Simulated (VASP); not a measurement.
A run of VASP 6.6.1 is set up as follows.

Contents of INCAR:

```
PREC = Accurate
ENCUT = 520
EDIFF = 1E-6
ISMEAR = -1
SIGMA = 0.05
LREAL = False
LASPH = True
NELM = 60
ALGO = Fast
ISIF = 2
LWAVE = False
LCHARG = True
LDIPOL = True
IDIPOL = 3
DIPOL = 0.5 0.5 0.500
GGA = PE
LELF = True
LVHAR = True
LVACPOTAV = True
```

Contents of KPOINTS:

```
Automatic mesh
0
Gamma
  8 8 1
```

Contents of POSCAR:

```
Ag3Pt4
1.0
    2.7953457527      0.0000000000      0.0000000000
   -1.3976728764      2.4208404343      0.0000000000
    0.0000000000      0.0000000000     29.2394945589
Pt Ag
4 3
Direct
    0.3333333333      0.6666666667      0.2565023819
    0.0000000000      0.0000000000      0.4188341273
    0.6666666667      0.3333333333      0.5811658727
    0.3333333333      0.6666666667      0.7434976181
    0.6666666667      0.3333333333      0.3376682546
    0.3333333333      0.6666666667      0.5000000000
    0.0000000000      0.0000000000      0.6623317454
```

Potentials or basis: VASP PAW PBE potentials, release 64 (Pt, Ag).

Command:

```sh
$ cat potpaw_PBE.64/Pt/POTCAR potpaw_PBE.64/Ag/POTCAR > POTCAR
$ mpirun -np 1 vasp_std > vasp.out
```

Estimate the work function of the upper face.

5.73 eV.

Predict the work function of the lower face.

5.73 eV.

What does it give for the largest force?

0.081 eV/Å.

Forces on the atoms (eV/Å):
```
Pt   0.000  0.000 -0.076
Pt   0.000  0.000  0.040
Pt   0.000  0.000 -0.040
Pt   0.000  0.000  0.076
Ag   0.000  0.000 -0.081
Ag   0.000  0.000  0.000
Ag   0.000  0.000  0.081
```

Spin-orbit coupling is left out, which matters for the levels of Pt.

Run time: the VASP run behind this took 93 s of wall time on one MPI rank of Intel Xeon 6975P-C (Granite Rapids). The host was shared with other jobs, which can slow a run.
